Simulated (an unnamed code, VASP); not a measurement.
# Cross-check of BaZrO3 between VASP and the unnamed code

One calculation is typed for both programs; each brings its own data sets and cutoff. How far apart do they land?

Main program and level: unnamed code; plane waves, with VASP 6.6.1 beside it; single point at PBEsol.

## (1) The structure

Symmetry: Pm-3m, No. 221, cubic system. Conventional cell: a = 4.191 Å, b = 4.191 Å, c = 4.191 Å, α = 90.00°, β = 90.00°, γ = 90.00°. Nearest to Ba lie 12 O at 2.96 Å. Nearest to Zr lie 6 O at 2.10 Å. Nearest to O lie 2 Zr at 2.10 Å and 4 Ba at 2.96 Å. Farther neighbours and most contacts between anions are not listed.

Coordinates:

```cif
data_structure
_symmetry_space_group_name_H-M 'Pm-3m'
_symmetry_Int_Tables_number 221
_cell_length_a 4.1913
_cell_length_b 4.1913
_cell_length_c 4.1913
_cell_angle_alpha 90.000
_cell_angle_beta 90.000
_cell_angle_gamma 90.000
_cell_volume 73.63
loop_
_atom_site_label
_atom_site_type_symbol
_atom_site_symmetry_multiplicity
_atom_site_Wyckoff_symbol
_atom_site_fract_x
_atom_site_fract_y
_atom_site_fract_z
_atom_site_occupancy
Ba1 Ba 1 a 0.00000 0.00000 0.00000 1
Zr1 Zr 1 b 0.50000 0.50000 0.50000 1
O1 O 3 c 0.50000 0.50000 0.00000 1
```

## (2) VASP: single point, PBEsol

With cell and atoms fixed, the geometry can't cause a difference; cores, projectors, grids and the points listed under the comparison can.

Lines of VASP's logs that name or quote its potential files are left out.

Contents of INCAR:

```
SYSTEM = BaZrO3
PREC = Accurate
ENCUT = 520
EDIFF = 1E-05
NELM = 100
ISMEAR = 0
SIGMA = 0.05
LREAL = .FALSE.
ALGO = Normal
GGA = PS
NBANDS = 26
LORBIT = 11
LWAVE = .FALSE.
LCHARG = .FALSE.
KPAR = 4
```

Contents of POSCAR:

```
BaZrO3
1.0
    4.1913400000      0.0000000000      0.0000000000
    0.0000000000      4.1913400000      0.0000000000
    0.0000000000      0.0000000000      4.1913400000
Ba Zr O
1 1 3
Direct
    0.0000000000      0.0000000000      0.0000000000
    0.5000000000      0.5000000000      0.5000000000
    0.5000000000      0.5000000000      0.0000000000
    0.5000000000      0.0000000000      0.5000000000
    0.0000000000      0.5000000000      0.5000000000
```

Contents of KPOINTS:

```
Automatic mesh
0
Gamma
6 6 6
0 0 0
```

The projector-augmented-wave data sets are Ba_sv, Zr_sv and O (PBE family, release 64).

The run is started by

```sh
> mpirun -np 4 vasp_std
```

Numbers of over 12 decimals in the logs are rounded to 6 here.

The log of the run:

```text
[banner, memory and clock lines left out]
running    4 mpi-ranks, on    1 nodes
 distrk:  each k-point on    1 cores,    4 groups
 distr:  one band on    1 cores,    1 groups

 POSCAR found type information on POSCAR BaZrO
 POSCAR found :  3 types and       5 ions
|                                                                             |
|               ----> ADVICE to this user running VASP <----                  |
|                                                                             |
|     You enforced a specific xc type in the INCAR file but a different       |
|     [... a line on the potential file left out ...]
|     I HOPE YOU KNOW WHAT YOU ARE DOING!                                     |
|                                                                             |

 LDA part: xc-table for (Slater+PW92), standard interpolation
 POSCAR, INCAR and KPOINTS ok, starting setup
 FFT: planning ... GRIDC
 FFT: planning ... GRID_SOFT
 FFT: planning ... GRID
 WAVECAR not read
 entering main loop
       N       E                     dE             d eps       ncg     rms          rms(c)
DAV:   1     0.320850134988E+03    0.32085E+03   -0.22206E+04  1040   0.152E+03
DAV:   2    -0.294955655578E+02   -0.35035E+03   -0.34236E+03  1292   0.370E+02
DAV:   3    -0.499556435607E+02   -0.20460E+02   -0.20407E+02  1646   0.866E+01
DAV:   4    -0.504921267022E+02   -0.53648E+00   -0.53587E+00  1438   0.112E+01
DAV:   5    -0.505036428165E+02   -0.11516E-01   -0.11515E-01  1484   0.127E+00    0.291E+01
DAV:   6    -0.437756563191E+02    0.67280E+01   -0.37239E+01  1272   0.388E+01    0.134E+01
DAV:   7    -0.436683885743E+02    0.10727E+00   -0.28765E+00  1474   0.953E+00    0.803E+00
DAV:   8    -0.436261151975E+02    0.42273E-01   -0.32925E-01  1324   0.448E+00    0.678E-01
DAV:   9    -0.436220926921E+02    0.40225E-02   -0.54495E-02  1462   0.135E+00    0.497E-01
DAV:  10    -0.436228177715E+02   -0.72508E-03   -0.14399E-02  1400   0.102E+00    0.253E-01
DAV:  11    -0.436224151824E+02    0.40259E-03   -0.21101E-03  1296   0.396E-01    0.290E-02
DAV:  12    -0.436224360779E+02   -0.20896E-04   -0.12508E-04  1410   0.783E-02    0.341E-02
DAV:  13    -0.436224337746E+02    0.23033E-05   -0.91171E-06   874   0.239E-02
   1 F= -.43622434E+02 E0= -.43622434E+02  d E =-.167936E-16
```

OUTCAR, selected parts (step 2):

```text
ion  position               nearest neighbor table
   1  0.000  0.000  0.000-   3 2.96   4 2.96   5 2.96   4 2.96   5 2.96   3 2.96   5 2.96   5 2.96
                             3 2.96   4 2.96   4 2.96   3 2.96   2 3.63   2 3.63   2 3.63   2 3.63
   2  0.500  0.500  0.500-   3 2.10   4 2.10   5 2.10   3 2.10   4 2.10   5 2.10   1 3.63   1 3.63
                             1 3.63   1 3.63   1 3.63   1 3.63   1 3.63   1 3.63
   3  0.500  0.500  0.000-   2 2.10   2 2.10   1 2.96   1 2.96   1 2.96   1 2.96
   4  0.500  0.000  0.500-   2 2.10   2 2.10   1 2.96   1 2.96   1 2.96   1 2.96
   5  0.000  0.500  0.500-   2 2.10   2 2.10   1 2.96   1 2.96   1 2.96   1 2.96

  LATTYP: Found a simple cubic cell.
 ALAT       =     4.1913400000

 Subroutine GETGRP returns: Found 48 space group operations
 (whereof 48 operations were pure point group operations)

The static configuration has the point symmetry O_h .

 Found     20 irreducible k-points:

   k-points           NKPTS =     20   k-points in BZ     NKDIM =     20   number of bands    NBANDS=     26

   dimension x,y,z NGX =    32 NGY =   32 NGZ =   32
   dimension x,y,z NGXF=    64 NGYF=   64 NGZF=   64

   ENCUT  =  520.0 eV  38.22 Ry    6.18 a.u.   7.79  7.79  7.79*2*pi/ulx,y,z

   NELECT =      40.0000    total number of electrons

 k-points in reciprocal lattice and weights: Automatic mesh
   0.00000000  0.00000000  0.00000000       0.005
   0.16666667  0.00000000  0.00000000       0.028
   0.33333333  0.00000000  0.00000000       0.028
   0.50000000  0.00000000  0.00000000       0.014
   0.16666667  0.16666667  0.00000000       0.056
   0.33333333  0.16666667  0.00000000       0.111
   0.50000000  0.16666667  0.00000000       0.056
   0.33333333  0.33333333  0.00000000       0.056
   0.50000000  0.33333333  0.00000000       0.056
[...]
0.50000000  0.50000000  0.33333333       0.028
   0.50000000  0.50000000  0.50000000       0.005

 average (electrostatic) potential at core
       1 -33.4996       2 -77.9281       3 -69.3674       4 -69.3674       5 -69.3674

 E-fermi :   3.9109

 k-point     1 :       0.0000    0.0000    0.0000
  band No.  band energies     occupation
    ...
     16       2.6326      2.00000
     17       2.6326      2.00000
     18       3.4142      2.00000
     19       3.4142      2.00000
     20       3.4142      2.00000
     21       6.7399      0.00000
     22       6.7399      0.00000
     23       6.7399      0.00000
     24       8.1763      0.00000
     25       8.1763      0.00000
    ...

 k-point     2 :       0.1667    0.0000    0.0000
  band No.  band energies     occupation
    ...
     16       2.3783      2.00000
     17       2.4262      2.00000
     18       2.7497      2.00000
     19       3.3269      2.00000
     20       3.3269      2.00000
     21       6.8385      0.00000
     22       7.3614      0.00000
     23       7.3614      0.00000
     24       8.6190      0.00000
     25       8.6317      0.00000
    ...

 k-point     3 :       0.3333    0.0000    0.0000
  band No.  band energies     occupation
    ...
     16       2.0073      2.00000
     17       2.0348      2.00000
     18       2.0702      2.00000
     19       3.2195      2.00000
     20       3.2195      2.00000
     21       7.0636      0.00000
     22       8.6038      0.00000
     23       8.6038      0.00000
     24       9.5163      0.00000
     25       9.6450      0.00000
    ...

  Total       -0.0402154     -0.0402154     -0.0402154      0.0000000      0.0000000     -0.0000000
  in kB       -0.8750732     -0.8750732     -0.8750732      0.0000000      0.0000000     -0.0000000
  external PRESSURE =      -0.8750732 kB  Pullay stress =       0.0000000 kB

  energy-cutoff  :      520.00
  volume of cell :       73.63
      direct lattice vectors                 reciprocal lattice vectors
     4.191340000  0.000000000  0.000000000     0.238587182  0.000000000  0.000000000
     0.000000000  4.191340000  0.000000000     0.000000000  0.238587182  0.000000000
     0.000000000  0.000000000  4.191340000     0.000000000  0.000000000  0.238587182

 POSITION                                       TOTAL-FORCE (eV/Angst)
 -----------------------------------------------------------------------------------
      0.00000      0.00000      0.00000         0.000000      0.000000      0.000000
      2.09567      2.09567      2.09567         0.000000      0.000000      0.000000
      2.09567      2.09567      0.00000         0.000000      0.000000      0.000000
      2.09567      0.00000      2.09567         0.000000      0.000000      0.000000
      0.00000      2.09567      2.09567         0.000000      0.000000      0.000000
 -----------------------------------------------------------------------------------
    total drift:                                0.000000     -0.000000     -0.000000

  FREE ENERGIE OF THE ION-ELECTRON SYSTEM (eV)
  ---------------------------------------------------
  free  energy   TOTEN  =       -43.6224337746 eV

  energy  without entropy=      -43.6224337746  energy(sigma->0) =      -43.62243377

 total charge
# of ion       s       p       d       tot
------------------------------------------
    1        1.997   5.616   0.275   7.888
    2        2.203   6.086   1.445   9.734
    3        1.557   3.465   0.000   5.022
    4        1.557   3.465   0.000   5.022
    5        1.557   3.465   0.000   5.022
--------------------------------------------------
tot          8.870  22.097   1.720  32.688

[... 3 further parts left out ...]
```

Harder data sets than Ba_sv exist (the GW ones), and pressures, volumes and forces can shift noticeably with them.

## (3) the unnamed code: single point, PBEsol

The unnamed code runs on its default PAW (the set named soft_2) files.

The same cell, functional, mesh and smearing now go to the unnamed code, which takes its cutoff from its data sets.

Contents of input.yaml:

```yaml
crystal:
  lattice:
    - [4.19134, 0.0, 0.0]
    - [0.0, 4.19134, 0.0]
    - [0.0, 0.0, 4.19134]
  atoms:
    - { symbol: Ba, position: [0.0, 0.0, 0.0] }
    - { symbol: Zr, position: [0.5, 0.5, 0.5] }
    - { symbol: O, position: [0.5, 0.5, 0.0] }
    - { symbol: O, position: [0.5, 0.0, 0.5] }
    - { symbol: O, position: [0.0, 0.5, 0.5] }
hamiltonian:
  xc: pbesol
  pseudopotentials: { kind: paw }
kpoints:
  mp_grid: { grid: [6, 6, 6] }
scf:
  occupations: { method: gaussian, width: 0.05 }
  n_extra_bands: 5
output:
  forces: true
  stress: true
  eigenvalues: true
```

The run is started by

```sh
> dft run input.yaml --threads 2 --pin off --max-ram 4608MiB --backend cpu --events-out ev --progress --plain --runs-dir out
```

The log of the run:

```text
scf.n_extra_bands = 5 over 20 filled bands (N_el = 40.0): the run solves 25 bands
Engine: dft, aarch64-unknown-linux-gnu
Pseudopotentials: kind: paw
Pseudopotential: Ba, paw, valence charge 10, recommended cutoff 420 eV (normal), Ba.paw
Pseudopotential: Zr, paw, valence charge 12, recommended cutoff 420 eV (normal), Zr.paw
Pseudopotential: O, paw, valence charge 6, recommended cutoff 420 eV (normal), O.paw
Functional definition: PBEsol
  exchange = pbesol_x
  correlation = pbesol_c
Crystal: 5 atoms, lattice volume = 73.631 Å³
Basis set: ecut = 420 eV, 1419 PW (Γ), exchange–correlation on 60×60×60 points (8 copies of the dense FFT grid, shifted against one another)
Bands: 25, of which v1, the nominal top of the filled ones, is band 20 counted from 1 (19 counted from 0)
Symmetry: 48 space group operations
Space group: Pm-3m (ITA 221), of the structure as read, at distance tolerance 4.2e-5 Å
k-points: 20 of 216
Non-local potential: Ba, projectors of the file, l = 0: 3, l = 1: 2, l = 2: 2, l = 3: 2
Non-local potential: Zr, projectors of the file, l = 0: 3, l = 1: 2, l = 2: 2, l = 3: 2
Non-local potential: O, projectors of the file, l = 0: 2, l = 1: 2, l = 2: 1
PAW form: soft (Blöchl's): semilocal exchange-correlation on the pseudo side does not see the compensation charge
PAW frozen core: Ba, regenerated for the run's functional, and the local potential with it (the file was generated under x = pbe(κ = 0.804, μ = 0.219515), c = pbe(β = 0.066725))
PAW frozen core: Zr, regenerated for the run's functional, and the local potential with it (the file was generated under x = pbe(κ = 0.804, μ = 0.219515), c = pbe(β = 0.066725))
PAW frozen core: O, regenerated for the run's functional, and the local potential with it (the file was generated under x = pbe(κ = 0.804, μ = 0.219515), c = pbe(β = 0.066725))
PAW one-centre angular grid: Ba, 194 points (default); XC on 64 Gauss nodes
PAW one-centre angular grid: Zr, 590 points (default); XC on 64 Gauss nodes
PAW one-centre angular grid: O, 110 points (default); XC on 64 Gauss nodes
Initial density: superposition of atomic densities (neutral atoms: chi_scale 0, normalization atom), corrected by the library's trained network
Initial wavefunctions: pseudopotential atomic-orbital guess
Functional: x = pbesol(κ = 0.804, μ = 0.123457), c = pbesol(β = 0.046)
SCF iter   1: F=—  HF=-11683.030122 eV  |F-HF|=—  |Δ(HF+E_count)|=         —  Δρ=1.59e-2  dr2=1.61e-1  ethr=1.77e-3  ⟨swp⟩=7.3  Hψ=2643  notcnv=0
preconditioner: auto → Resta (q_TF=auto, 2.464 Å⁻¹)  ε∞=3.8  [insulator: Δε(μ)=2.919 eV  Ē_g=15.977 eV  σ=0.050 eV  W_gap=1.00  n_scr=18 (ndim 8)  ℏωp=26.7 eV  f_vac=0.000  D(μ)=0.00/eV (n_scr^D=0)  ε∞_Penn≈3.8]
SCF iter   2: F=—  HF=-11682.993438 eV  |F-HF|=—  |Δ(HF+E_count)|=   3.67e-2  Δρ=4.89e-3  dr2=1.18e-2  ethr=4.03e-4  ⟨swp⟩=2.4  Hψ=1020  notcnv=0  defer=19
SCF iter   3: F=—  HF=-11682.990718 eV  |F-HF|=—  |Δ(HF+E_count)|=   2.72e-3  Δρ=1.16e-3  dr2=7.65e-4  ethr=2.96e-5  ⟨swp⟩=2.0  Hψ=817  notcnv=0  defer=20
SCF iter   4: F=—  HF=-11682.990707 eV  |F-HF|=—  |Δ(HF+E_count)|=   1.14e-5  Δρ=1.56e-4  dr2=9.99e-6  ethr=1.91e-6  ⟨swp⟩=2.1  Hψ=830  notcnv=0  defer=20
SCF iter   5: F=—  HF=-11682.990719 eV  |F-HF|=—  |Δ(HF+E_count)|=   1.29e-5  Δρ=4.03e-5  dr2=1.19e-6  ethr=2.50e-8  ⟨swp⟩=2.0  Hψ=878  notcnv=0  defer=20
SCF iter   6: F=-11682.990719 eV  HF=-11682.990719 eV  |F-HF|=7.08e-8  |Δ(HF+E_count)|=   6.92e-8  Δρ=1.01e-5  dr2=6.85e-8  ethr=2.50e-10  ⟨swp⟩=9.1  Hψ=2735  notcnv=0
SCF 1 converged in 6 iterations: F = -11682.990719 eV  dr2 = 6.85e-8
  greatest PAW one-centre occupation: 0.996 electrons in one spin orbital (limit 2), on the Zr atom at site 1 (counted from 0), in its partial waves of l = 0
SCF converged after 6 iterations
Free energy (F): -11682.990719 eV
Harris-Foulkes:  -11682.990719 eV  (|F-HF|=7.08e-8)
Internal energy: -11682.990719 eV  (E = F + TS)
E sigma→0 (E₀):  -11682.990719 eV
Fermi energy:    11.251996 eV
--- Per-component energies (eV) ---
  E_band       = -95.698251
  E_kinetic    = 1030.524243
  E_local      = -1937.371096  (includes V_loc(G=0)·N_el)
  E_nonlocal   = 279.789409
  E_hartree    = 683.170051
  E_xc         = -550.010962
  E_vxc        = -611.810223  (∫ρ·V_xc dr)
  E_paw        = -8495.745721  (= ΣΔE_a)
  E_vpaw       = -223.184056  (= ΣTr[D̂ρ^β])
  E_aug_tail   = 0.007330  (compensation charges beyond the density's cutoff)
  E_ewald      = -2693.776990
  E_core_change = 0.423017  (= ΣΔE_core)
  E_smearing   = -0.000000  (= −TS)
  E_closure    = -0.000000  (closes the sum)
  Σ components = -11682.990719   (vs F -11682.990719, Δ=0.00e0)
--- Forces (eV/Å), atoms counted from 1 ---
  atom   1  Ba    -0.00000000    -0.00000000     0.00000000
  atom   2  Zr     0.00000000    -0.00000000     0.00000000
  atom   3  O      0.00000000    -0.00000000     0.00000000
  atom   4  O      0.00000000    -0.00000000     0.00000000
  atom   5  O      0.00000000    -0.00000000    -0.00000000
  max |Σ_I F_I| component: 1.03e-28 eV/Å
--- Stress (GPa, compression-positive) ---
       -1.230722       0.000000       0.000000
       -0.000000      -1.230722      -0.000000
        0.000000      -0.000000      -1.230722
  P = ⅓ Tr σ = -1.2307 GPa (-12.307 kbar)
--- Band table (eV; the first three rows and the last of 20) ---
  k-point 0: bands = [... 16 lower, 8.6585, 9.4801, 9.4801, 9.4801, 12.8308, 12.8308, 12.8308, 14.3131, ... 1 higher]
  k-point 1: bands = [... 16 lower, 8.4702, 8.8199, 9.3926, 9.3926, 12.9137, 13.4412, 13.4412, 14.7376, ... 1 higher]
  k-point 2: bands = [... 16 lower, 8.1128, 8.1428, 9.2849, 9.2849, 13.0993, 14.6654, 14.6654, 15.6238, ... 1 higher]
  k-point 19: bands = [... 16 lower, 7.1578, 9.6732, 9.6732, 9.6732, 15.6664, 15.6664, 15.6664, 16.6640, ... 1 higher]
```

Run time: 1.6 s. Hardware: 2 threads of Arm Neoverse V2, shared host; peak memory 0.36 GiB.

The run ends at a pressure of -1.23 GPa.

## (4) Comparison

Known differences besides the PAW data sets themselves: the cutoff is 420 eV in the unnamed code and 520 eV in VASP; the unnamed code makes its cores anew for this functional, VASP keeps those of its PBE data sets; VASP leaves aspherical gradient terms in its spheres out (LASPH is not set), the unnamed code keeps them. Total energies have different zeros and are not compared.

Compared:

```csv
quantity,unnamed code,VASP,difference
pressure (GPa),-1.23,-0.09,-1.14
gap on the k mesh (eV),3.158,3.107,+0.051
```

The unnamed code's pressure holds a Pulay correction of 0.54 GPa; VASP's holds none.

## (5) Further runs

The difference is large enough to ask for its cause, so further runs change the set-up of one program at a time, as the table lists.

```csv
run,difference in pressure (GPa)
as above,-1.1
"cores kept as stored, as VASP does, whose cores stay as stored",-1.1
The unnamed code's all-electron LAPW method,-1.2
The unnamed code's larger PAW set (cutoff 900 eV),-1.2
norm-conserving potentials (cutoff 1143 eV),-1.4
```

Wall times of the further runs, in the table's order: the unnamed code 1.5 s, the unnamed code 24 s, the unnamed code 6.3 s and the unnamed code 5.1 s, on 2 threads of Arm Neoverse V2, shared host.

## (6) Summary of results

| Property | Result |
| --- | --- |
| difference in pressure (single point, PBEsol) | -1.1 GPa |
| difference in gap on the k mesh (single point, PBEsol) | 0.051 eV |

The difference in pressure is -1.1 GPa (single point, PBEsol), beyond the 1 GPa picked in this series as the mark of a large difference. For single point, PBEsol: no further run halves the difference in pressure; only the unnamed code's side was varied, and the unnamed code's runs with other potentials lie closer to each other than to VASP, which for this quantity points to VASP's side; this was not tested here. The all-electron run, which needs no data set, lies 1.2 GPa from VASP and 0.017 GPa from the unnamed code's PAW result, so it sides with the unnamed code. How closely two codes agree says nothing of how well the functional describes the real material.

[Lines on the potential files, build, host, timing and source positions are cut from VASP's logs without a mark.]

[Logs are printed without paths, hosts, clocks, repeated set-up lines and the standing remarks that a program may print on its own settings, such as how far it seeks lower states.]

[Hosts, paths, dates, database ids (printed as entryN), source tags and the programs' standing remarks are cut or masked in the printed files.]
